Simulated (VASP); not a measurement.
**Relaxed cell of Si2Ni: a test of cutoff and mesh**

Aim: test the relaxed volume of Si2Ni against cutoff and mesh. The starting structure is a measured crystal structure from the Crystallography Open Database. The first relaxation on each setting starts from this cell expanded by 3 % in volume.

Method: Kohn-Sham DFT with plane waves and PAW; PBEsol, in VASP 6.6.1.

**1. The starting structure**

Symmetry: Fm-3m, No. 225, cubic system. Conventional cell: a = 5.406 Å, b = 5.406 Å, c = 5.406 Å, α = 90.00°, β = 90.00°, γ = 90.00°. Ni has 8 Si at 2.34 Å nearest. Si has 4 Ni at 2.34 Å nearest. Farther neighbours are not listed.

As a file:

```xyz
6
Lattice="0.0000 2.7030 2.7030 2.7030 0.0000 2.7030 5.4060 5.4060 0.0000" Properties=species:S:1:pos:R:3 pbc="T T T"
Ni    0.0000    0.0000    0.0000
Ni    2.7030    2.7030    0.0000
Si    4.0545    4.0545    4.0545
Si    6.7575    6.7575    4.0545
Si    1.3515    1.3515    1.3515
Si    4.0545    4.0545    1.3515
```

**2. Reference relaxation**

This run starts from the cell of an earlier relaxation, which isn't shown; the restart sets up the plane waves anew.

Contents of INCAR:

```
SYSTEM = Si2Ni
PREC = Accurate
ENCUT = 450
EDIFF = 1E-06
NELM = 100
ISMEAR = 0
SIGMA = 0.05
LREAL = .FALSE.
ALGO = Normal
GGA = PS
NBANDS = 27
ISPIN = 2
MAGMOM = 1 -1 0 0 0 0
LASPH = .TRUE.
LMAXMIX = 4
LORBIT = 11
LWAVE = .FALSE.
LCHARG = .FALSE.
KPAR = 8
IBRION = 2
NSW = 50
ISIF = 3
EDIFFG = -0.006
```

Contents of POSCAR:

```
Si2Ni
1.0
    0.0000000000      2.6987474753      2.6987474753
    2.6987474753      0.0000000000      2.6987474753
    5.3869621656      5.3869621656      0.0105327852
Ni Si
2 4
Direct
    0.0000000000      0.0000000000      0.0000000000
    0.0000000000      0.0000000000      0.5000000000
    0.7497701526      0.7497701526      0.3753447711
    0.7497701526      0.7497701526      0.8753447711
    0.2502298474      0.2502298474      0.1246552289
    0.2502298474      0.2502298474      0.6246552289
```

Contents of KPOINTS:

```
Automatic mesh
0
Gamma
10 10 10
0 0 0
```

Potentials, in the order of the species: Ni and Si (PBE family, release 64).

The run is started by

```console
> mpirun -np 8 vasp_std
```

Log:

```text
[banner, memory and clock lines left out]
running    8 mpi-ranks, on    1 nodes
 distrk:  each k-point on    1 cores,    8 groups
 distr:  one band on    1 cores,    1 groups

 POSCAR found type information on POSCAR NiSi
 POSCAR found :  2 types and       6 ions
|                                                                             |
|           W    W    AA    RRRRR   N    N  II  N    N   GGGG   !!!           |
|           W    W   A  A   R    R  NN   N  II  NN   N  G    G  !!!           |
|           W    W  A    A  R    R  N N  N  II  N N  N  G       !!!           |
|           W WW W  AAAAAA  RRRRR   N  N N  II  N  N N  G  GGG   !            |
|           WW  WW  A    A  R   R   N   NN  II  N   NN  G    G                |
|           W    W  A    A  R    R  N    N  II  N    N   GGGG   !!!           |
|                                                                             |
|     For optimal performance we recommend to set                             |
|       NCORE = 2 up to number-of-cores-per-socket                            |
|     NCORE specifies how many cores store one orbital (NPAR=cpu/NCORE).      |
|     This setting can greatly improve the performance of VASP for DFT.       |
|     The default, NCORE=1 might be grossly inefficient on modern             |
|     multi-core architectures or massively parallel machines. Do your        |
|     Unfortunately you need to use the default for GW and RPA                |
|     calculations (for HF NCORE is supported but not extensively tested      |
|     yet).                                                                   |
|                                                                             |

|                                                                             |
|               ----> ADVICE to this user running VASP <----                  |
|                                                                             |
|     You enforced a specific xc type in the INCAR file but a different       |
|     [... a line on the potential file left out ...]
|     I HOPE YOU KNOW WHAT YOU ARE DOING!                                     |
|                                                                             |

 LDA part: xc-table for (Slater+PW92), standard interpolation
 POSCAR, INCAR and KPOINTS ok, starting setup
 FFT: planning ... GRIDC
 FFT: planning ... GRID_SOFT
 FFT: planning ... GRID
 WAVECAR not read
 entering main loop
       N       E                     dE             d eps       ncg     rms          rms(c)
DAV:   1     0.184342770734E+03    0.18434E+03   -0.13829E+04 12536   0.124E+03
DAV:   2    -0.278666186212E+02   -0.21221E+03   -0.20057E+03 12623   0.279E+02
DAV:   3    -0.419051189726E+02   -0.14039E+02   -0.13590E+02 15593   0.822E+01
DAV:   4    -0.423093950388E+02   -0.40428E+00   -0.40125E+00 15596   0.131E+01
DAV:   5    -0.423214388661E+02   -0.12044E-01   -0.12035E-01 16294   0.236E+00    0.253E+01
DAV:   6    -0.522921206618E+02   -0.99707E+01   -0.10895E+02 14691   0.187E+02    0.373E+01
DAV:   7    -0.384674378748E+02    0.13825E+02   -0.29895E+01 15246   0.112E+02    0.768E+00
DAV:   8    -0.381032111840E+02    0.36423E+00   -0.71173E+00 19189   0.371E+01    0.480E+00
DAV:   9    -0.379682451412E+02    0.13497E+00   -0.10065E+00 17643   0.140E+01    0.111E+00
DAV:  10    -0.379667310546E+02    0.15141E-02   -0.24304E-02 18528   0.215E+00    0.650E-01
DAV:  11    -0.379644775746E+02    0.22535E-02   -0.24558E-03 15524   0.333E-01    0.371E-01
DAV:  12    -0.379641695890E+02    0.30799E-03   -0.70663E-04 15719   0.212E-01    0.124E-01
DAV:  13    -0.379641975115E+02   -0.27922E-04   -0.62683E-05 15620   0.653E-02    0.763E-02
DAV:  14    -0.379641815190E+02    0.15992E-04   -0.33133E-05 17765   0.982E-02    0.351E-02
DAV:  15    -0.379641780271E+02    0.34919E-05   -0.17681E-05 19210   0.570E-02    0.761E-03
DAV:  16    -0.379641778614E+02    0.16572E-06   -0.13475E-06  8209   0.123E-02
   1 F= -.37964178E+02 E0= -.37962758E+02  d E =-.379642E+02  mag=    -0.0000
 curvature:   0.00 expect dE= 0.000E+00 dE for cont linesearch  0.000E+00
 trial: gam= 0.00000 g(F)=  0.908E-07 g(S)=  0.151E-05 ort = 0.000E+00 (trialstep = 0.100E+01)
 search vector abs. value=  0.160E-05
 reached required accuracy - stopping structural energy minimisation
```

The job ended after 53 s (8 MPI ranks of AMD EPYC 9R45, shared host; peak memory 3.5 GiB; 6.8 min of CPU time).

The logs omit lines about the potential files and the build; timing stands in the text.

Parts of OUTCAR (step 2):

```text
ion  position               nearest neighbor table
   1  0.000  0.000  0.000-   3 2.33   6 2.33   4 2.34   4 2.34   5 2.34   5 2.34   5 2.34   4 2.34

  LATTYP: Found a trigonal (rhomboedric) cell.
 ALAT       =     6.5933570975
 COS(alpha) =     0.8324627809

 Subroutine GETGRP returns: Found 12 space group operations
 (whereof 12 operations were pure point group operations)

The static configuration has the point symmetry D_3d.

 Found    116 irreducible k-points:

   k-points           NKPTS =    116   k-points in BZ     NKDIM =    116   number of bands    NBANDS=     27

   dimension x,y,z NGX =    28 NGY =   28 NGZ =   54
   dimension x,y,z NGXF=    56 NGYF=   56 NGZF=  108

   ENCUT  =  450.0 eV  33.07 Ry    5.75 a.u.   6.60  6.60 13.18*2*pi/ulx,y,z

   NELECT =      36.0000    total number of electrons

 k-points in reciprocal lattice and weights: Automatic mesh
   0.00000000  0.00000000  0.00000000       0.001
   0.10000000  0.00000000  0.00000000       0.006
   0.20000000  0.00000000  0.00000000       0.006
   0.30000000  0.00000000 -0.00000000       0.006
   0.40000000  0.00000000 -0.00000000       0.006
   0.50000000  0.00000000 -0.00000000       0.003
   0.10000000  0.10000000  0.00000000       0.006
   0.20000000  0.10000000  0.00000000       0.012
   0.30000000  0.10000000 -0.00000000       0.012
[...]
0.00000000  0.00000000  0.50000000       0.001
   0.50000000  0.00000000  0.50000000       0.003

 average (electrostatic) potential at core
       1 -82.0466       2 -82.0466       3 -79.5316       4 -79.5316       5 -79.5316
       6 -79.5316

 E-fermi :  10.4942

 spin component 1
 k-point     1 :       0.0000    0.0000    0.0000
  band No.  band energies     occupation
    ...
     12       7.0976      1.00000
     13       7.0976      1.00000
     14       9.0041      1.00000
     15       9.0041      1.00000
     16      10.2665      1.00000
     17      12.1894      0.00000
     18      12.1894      0.00000
     19      12.1982      0.00000
     20      12.2183      0.00000
     21      12.2677      0.00000
    ...

 k-point     2 :       0.1000    0.0000    0.0000
  band No.  band energies     occupation
    ...
     12       6.9946      1.00000
     13       7.0892      1.00000
     14       8.5809      1.00000
     15       8.7225      1.00000
     16       9.9128      1.00000
     17      11.1447      0.00000
     18      11.3892      0.00000
     19      11.5219      0.00000
     20      11.5564      0.00000
     21      12.7437      0.00000
    ...

 k-point     3 :       0.2000    0.0000    0.0000
  band No.  band energies     occupation
    ...
     12       6.9076      1.00000
     13       7.0630      1.00000
     14       8.1010      1.00000
     15       8.1735      1.00000
     16       8.5637      1.00000
     17      10.7155      0.00000
     18      10.7489      0.00000
     19      10.9115      0.00000
     20      11.3806      0.00000
     21      13.2437      0.00000
    ...

 k-point     4 :       0.3000    0.0000   -0.0000
  band No.  band energies     occupation
    ...
     14       7.4851      1.00000
     15       7.6793      1.00000
     16       7.7785      1.00000
     17       9.9378      1.00000
     18       9.9722      1.00000
     19      10.5742      0.01180
     20      11.8391      0.00000
     21      12.7030      0.00000
     22      12.7172      0.00000
     23      13.3930      0.00000
    ...

 k-point     5 :       0.4000    0.0000   -0.0000
  band No.  band energies     occupation
    ...
     15       7.3526      1.00000
     16       7.3952      1.00000
     17       9.2854      1.00000
     18       9.3212      1.00000
     19      10.2463      1.00000
     20      12.1474      0.00000
     21      12.1719      0.00000
     22      12.3869      0.00000
     23      12.4009      0.00000
     24      13.2666      0.00000
    ...

 k-point     6 :       0.5000    0.0000   -0.0000
  band No.  band energies     occupation
    ...
     15       7.0965      1.00000
     16       7.3225      1.00000
     17       9.0011      1.00000
     18       9.0385      1.00000
     19      10.0652      1.00000
     20      11.8066      0.00000
     21      12.2446      0.00000
     22      12.2881      0.00000
     23      12.3022      0.00000
     24      13.1356      0.00000
    ...

  Total       -0.0073819     -0.0073819     -0.0073819     -0.0020210      0.0020210      0.0020210
  in kB       -0.1508706     -0.1508706     -0.1508706     -0.0413058      0.0413058      0.0413058
  external PRESSURE =      -0.1508706 kB  Pullay stress =       0.0000000 kB

  energy-cutoff  :      450.00
  volume of cell :       78.39
      direct lattice vectors                 reciprocal lattice vectors
     0.000000000  2.698747475  2.698747475    -0.185452434  0.185089830  0.185452434
     2.698747475  0.000000000  2.698747475     0.185089830 -0.185452434  0.185452434
     5.386962166  5.386962166  0.010532785     0.092907519  0.092907519 -0.092907519

 POSITION                                       TOTAL-FORCE (eV/Angst)
 -----------------------------------------------------------------------------------
      0.00000      0.00000      0.00000        -0.000000      0.000000     -0.000000
      2.69348      2.69348      0.00527        -0.000000     -0.000000     -0.000000
      4.04541      4.04541      4.05083         0.000396      0.000396     -0.000396
      6.73889      6.73889      4.05610         0.000396      0.000396     -0.000396
      1.34682      1.34682      1.35193        -0.000396     -0.000396      0.000396
      4.04030      4.04030      1.35719        -0.000396     -0.000396      0.000396
 -----------------------------------------------------------------------------------
    total drift:                                0.000000      0.000000      0.000000

  FREE ENERGIE OF THE ION-ELECTRON SYSTEM (eV)
  ---------------------------------------------------
  free  energy   TOTEN  =       -37.9641778614 eV

  energy  without entropy=      -37.9613376296  energy(sigma->0) =      -37.96275775

 reached required accuracy - stopping structural energy minimisation

 total charge
# of ion       s       p       d       tot
------------------------------------------
    1        0.569   0.817   8.462   9.848
    2        0.569   0.817   8.462   9.848
    3        0.740   0.847   0.000   1.587
    4        0.740   0.847   0.000   1.587
    5        0.740   0.847   0.000   1.587
    6        0.740   0.847   0.000   1.587
--------------------------------------------------
tot          4.098   5.024  16.923  26.045

 magnetization (x)
# of ion       s       p       d       tot
------------------------------------------
    1       -0.000  -0.000   0.000  -0.000
    2        0.000   0.000  -0.000   0.000
    3        0.000   0.000   0.000   0.000
    4       -0.000  -0.000   0.000  -0.000
    5       -0.000  -0.000   0.000  -0.000
    6        0.000   0.000   0.000   0.000
--------------------------------------------------
tot          0.000   0.000   0.000   0.000

[... 1 further part left out ...]
```

CONTCAR:

```
Si2Ni
   1.00000000000000
     0.0000000000000000    2.6987474752999998    2.6987474752999998
     2.6987474752999998    0.0000000000000000    2.6987474752999998
     5.3869621656000000    5.3869621656000000    0.0105327852000000
  Ni              Si
     2     4
Direct
     0.0000000000000000    0.0000000000000000    0.0000000000000000
     0.0000000000000000    0.0000000000000000    0.5000000000000000
     0.7497701526000000    0.7497701526000000    0.3753447711000035
     0.7497701526000000    0.7497701526000000    0.8753447711000035
     0.2502298474000000    0.2502298474000000    0.1246552288999965
     0.2502298474000000    0.2502298474000000    0.6246552288999965
```

The moments of the start collapse, so the state is non-magnetic; other starts or orders were not tried. The PAW data sets were made with PBE, which is usual practice but a small mismatch for other functionals. The run keeps the 12 symmetry operations of its start, so it cannot find a distortion of lower symmetry.

The reference relaxation ends at 13.065 Å³ an atom.

**3. Relaxation with a cutoff of 270 eV**

Against step 2 the input has ENCUT = 270. This run starts from the cell of an earlier relaxation, which isn't shown; the restart sets up the plane waves anew.

Edit INCAR of step 2 so:

```diff
@@ -2,3 +2,3 @@
 PREC = Accurate
-ENCUT = 450
+ENCUT = 270
 EDIFF = 1E-06
```

Contents of POSCAR:

```
Si2Ni
1.0
    0.0000000000      2.6922175925      2.6922175925
    2.6922175925      0.0000000000      2.6922175925
    5.3816540793      5.3816540793      0.0027811058
Ni Si
2 4
Direct
    0.0000000000      0.0000000000      0.0000000000
    0.0000000000      0.0000000000      0.5000000000
    0.7499800941      0.7499800941      0.3750298588
    0.7499800941      0.7499800941      0.8750298588
    0.2500199059      0.2500199059      0.1249701412
    0.2500199059      0.2500199059      0.6249701412
```

KPOINTS is that of step 2.

The run is started by

```console
> mpirun -np 8 vasp_std
```

Log:

```text
[banner, memory and clock lines left out]
running    8 mpi-ranks, on    1 nodes
[...]
[... a notice as in an earlier step ...]

 [... a notice as in an earlier step ...]

 LDA part: xc-table for (Slater+PW92), standard interpolation
 POSCAR, INCAR and KPOINTS ok, starting setup
[...]
entering main loop
       N       E                     dE             d eps       ncg     rms          rms(c)
DAV:   1     0.129377391030E+03    0.12938E+03   -0.99100E+03 12616   0.804E+02
DAV:   2    -0.332892956428E+02   -0.16267E+03   -0.15380E+03 12919   0.217E+02
DAV:   3    -0.420551544351E+02   -0.87659E+01   -0.85491E+01 15756   0.568E+01
DAV:   4    -0.422453163174E+02   -0.19016E+00   -0.18960E+00 15412   0.862E+00
[...]
DAV:  14    -0.379080777737E+02    0.67972E-05   -0.22701E-05 16506   0.737E-02    0.254E-02
DAV:  15    -0.379080764566E+02    0.13171E-05   -0.10371E-05 17931   0.385E-02    0.632E-03
DAV:  16    -0.379080763300E+02    0.12664E-06   -0.93509E-07  8248   0.955E-03
[...]
DAV:   6    -0.379080762060E+02    0.66278E-05   -0.72039E-05 16683   0.562E-02    0.217E-02
DAV:   7    -0.379080728605E+02    0.33455E-05   -0.60139E-06 11863   0.482E-02    0.290E-03
DAV:   8    -0.379080730570E+02   -0.19654E-06   -0.31717E-06 12295   0.112E-02
   2 F= -.37908073E+02 E0= -.37906542E+02  d E =0.327295E-05  mag=    -0.0000
 trial-energy change:    0.000003  1 .order    0.000054   -0.001542    0.001650
 step:   0.5069(harm=  0.4830)  dis= 0.00005  next Energy=   -37.908474 (dE=-0.397E-03)
[...]
N       E                     dE             d eps       ncg     rms          rms(c)
DAV:   1    -0.379135915865E+02   -0.55187E-02   -0.42239E-02 14140   0.292E+00    0.680E-01
DAV:   2    -0.379239291779E+02   -0.10338E-01   -0.92900E-02 15091   0.541E+00    0.108E+00
DAV:   3    -0.379085974022E+02    0.15332E-01   -0.44021E-02 14673   0.377E+00    0.123E-01
DAV:   4    -0.379084934912E+02    0.10391E-03   -0.13066E-03 13165   0.219E-01    0.403E-02
DAV:   5    -0.379084697482E+02    0.23743E-04   -0.57920E-05 17466   0.109E-01    0.140E-02
DAV:   6    -0.379084694834E+02    0.26486E-06   -0.89773E-06 17980   0.221E-02
   3 F= -.37908469E+02 E0= -.37906948E+02  d E =-.393153E-03  mag=    -0.0000
[...]
reached required accuracy - stopping structural energy minimisation
```

Wall time 44 s (8 MPI ranks); peak memory 2 GiB; 5.5 min of CPU time.

Parts of OUTCAR (step 3):

```text
  Total        0.0190860      0.0190860      0.0190860     -0.0114104      0.0114104      0.0114104
  in kB        0.3932737      0.3932737      0.3932737     -0.2351148      0.2351148      0.2351148
  external PRESSURE =       0.3932737 kB  Pullay stress =       0.0000000 kB

 POSITION                                       TOTAL-FORCE (eV/Angst)
 -----------------------------------------------------------------------------------
      0.00000     -0.00000      0.00000         0.000000     -0.000000     -0.000000
      2.68776      2.68776      0.00206         0.000000      0.000000     -0.000000
      4.03334      4.03334      4.03613         0.002625      0.002625     -0.002625
      6.72110      6.72110      4.03819         0.002625      0.002625     -0.002625
      1.34424      1.34424      1.34558        -0.002625     -0.002625      0.002625
      4.03200      4.03200      1.34764        -0.002625     -0.002625      0.002625
 -----------------------------------------------------------------------------------
    total drift:                                0.000000      0.000000      0.000000

  FREE ENERGIE OF THE ION-ELECTRON SYSTEM (eV)
  ---------------------------------------------------
  free  energy   TOTEN  =       -37.9084694834 eV

  energy  without entropy=      -37.9054257906  energy(sigma->0) =      -37.90694764

 magnetization (x)
# of ion       s       p       d       tot
------------------------------------------
    1        0.000   0.000   0.000   0.000
    2       -0.000  -0.000  -0.000  -0.000
    3       -0.000  -0.000   0.000  -0.000
    4        0.000   0.000   0.000   0.000
    5        0.000   0.000   0.000   0.000
    6       -0.000  -0.000   0.000  -0.000
--------------------------------------------------
tot          0.000   0.000   0.000   0.000

[... 2 parts as in an earlier step ...]

[... 2 further parts left out ...]
[key lines of the parts left out:]
E-fermi :  10.6342
```

With a cutoff of 270 eV the cell ends at 12.959 Å³ an atom, -0.81 % from the reference.

(Continued in part 2 of 2.)

[Lines on the potential files, build, host, timing and source positions are cut from VASP's logs without a mark.]

[Logs are printed without paths, hosts, clocks, repeated set-up lines and the standing remarks that a program may print on its own settings, such as how far it seeks lower states.]

[Hosts, paths, dates, database ids (printed as entryN), source tags and the programs' standing remarks are cut or masked in the printed files.]
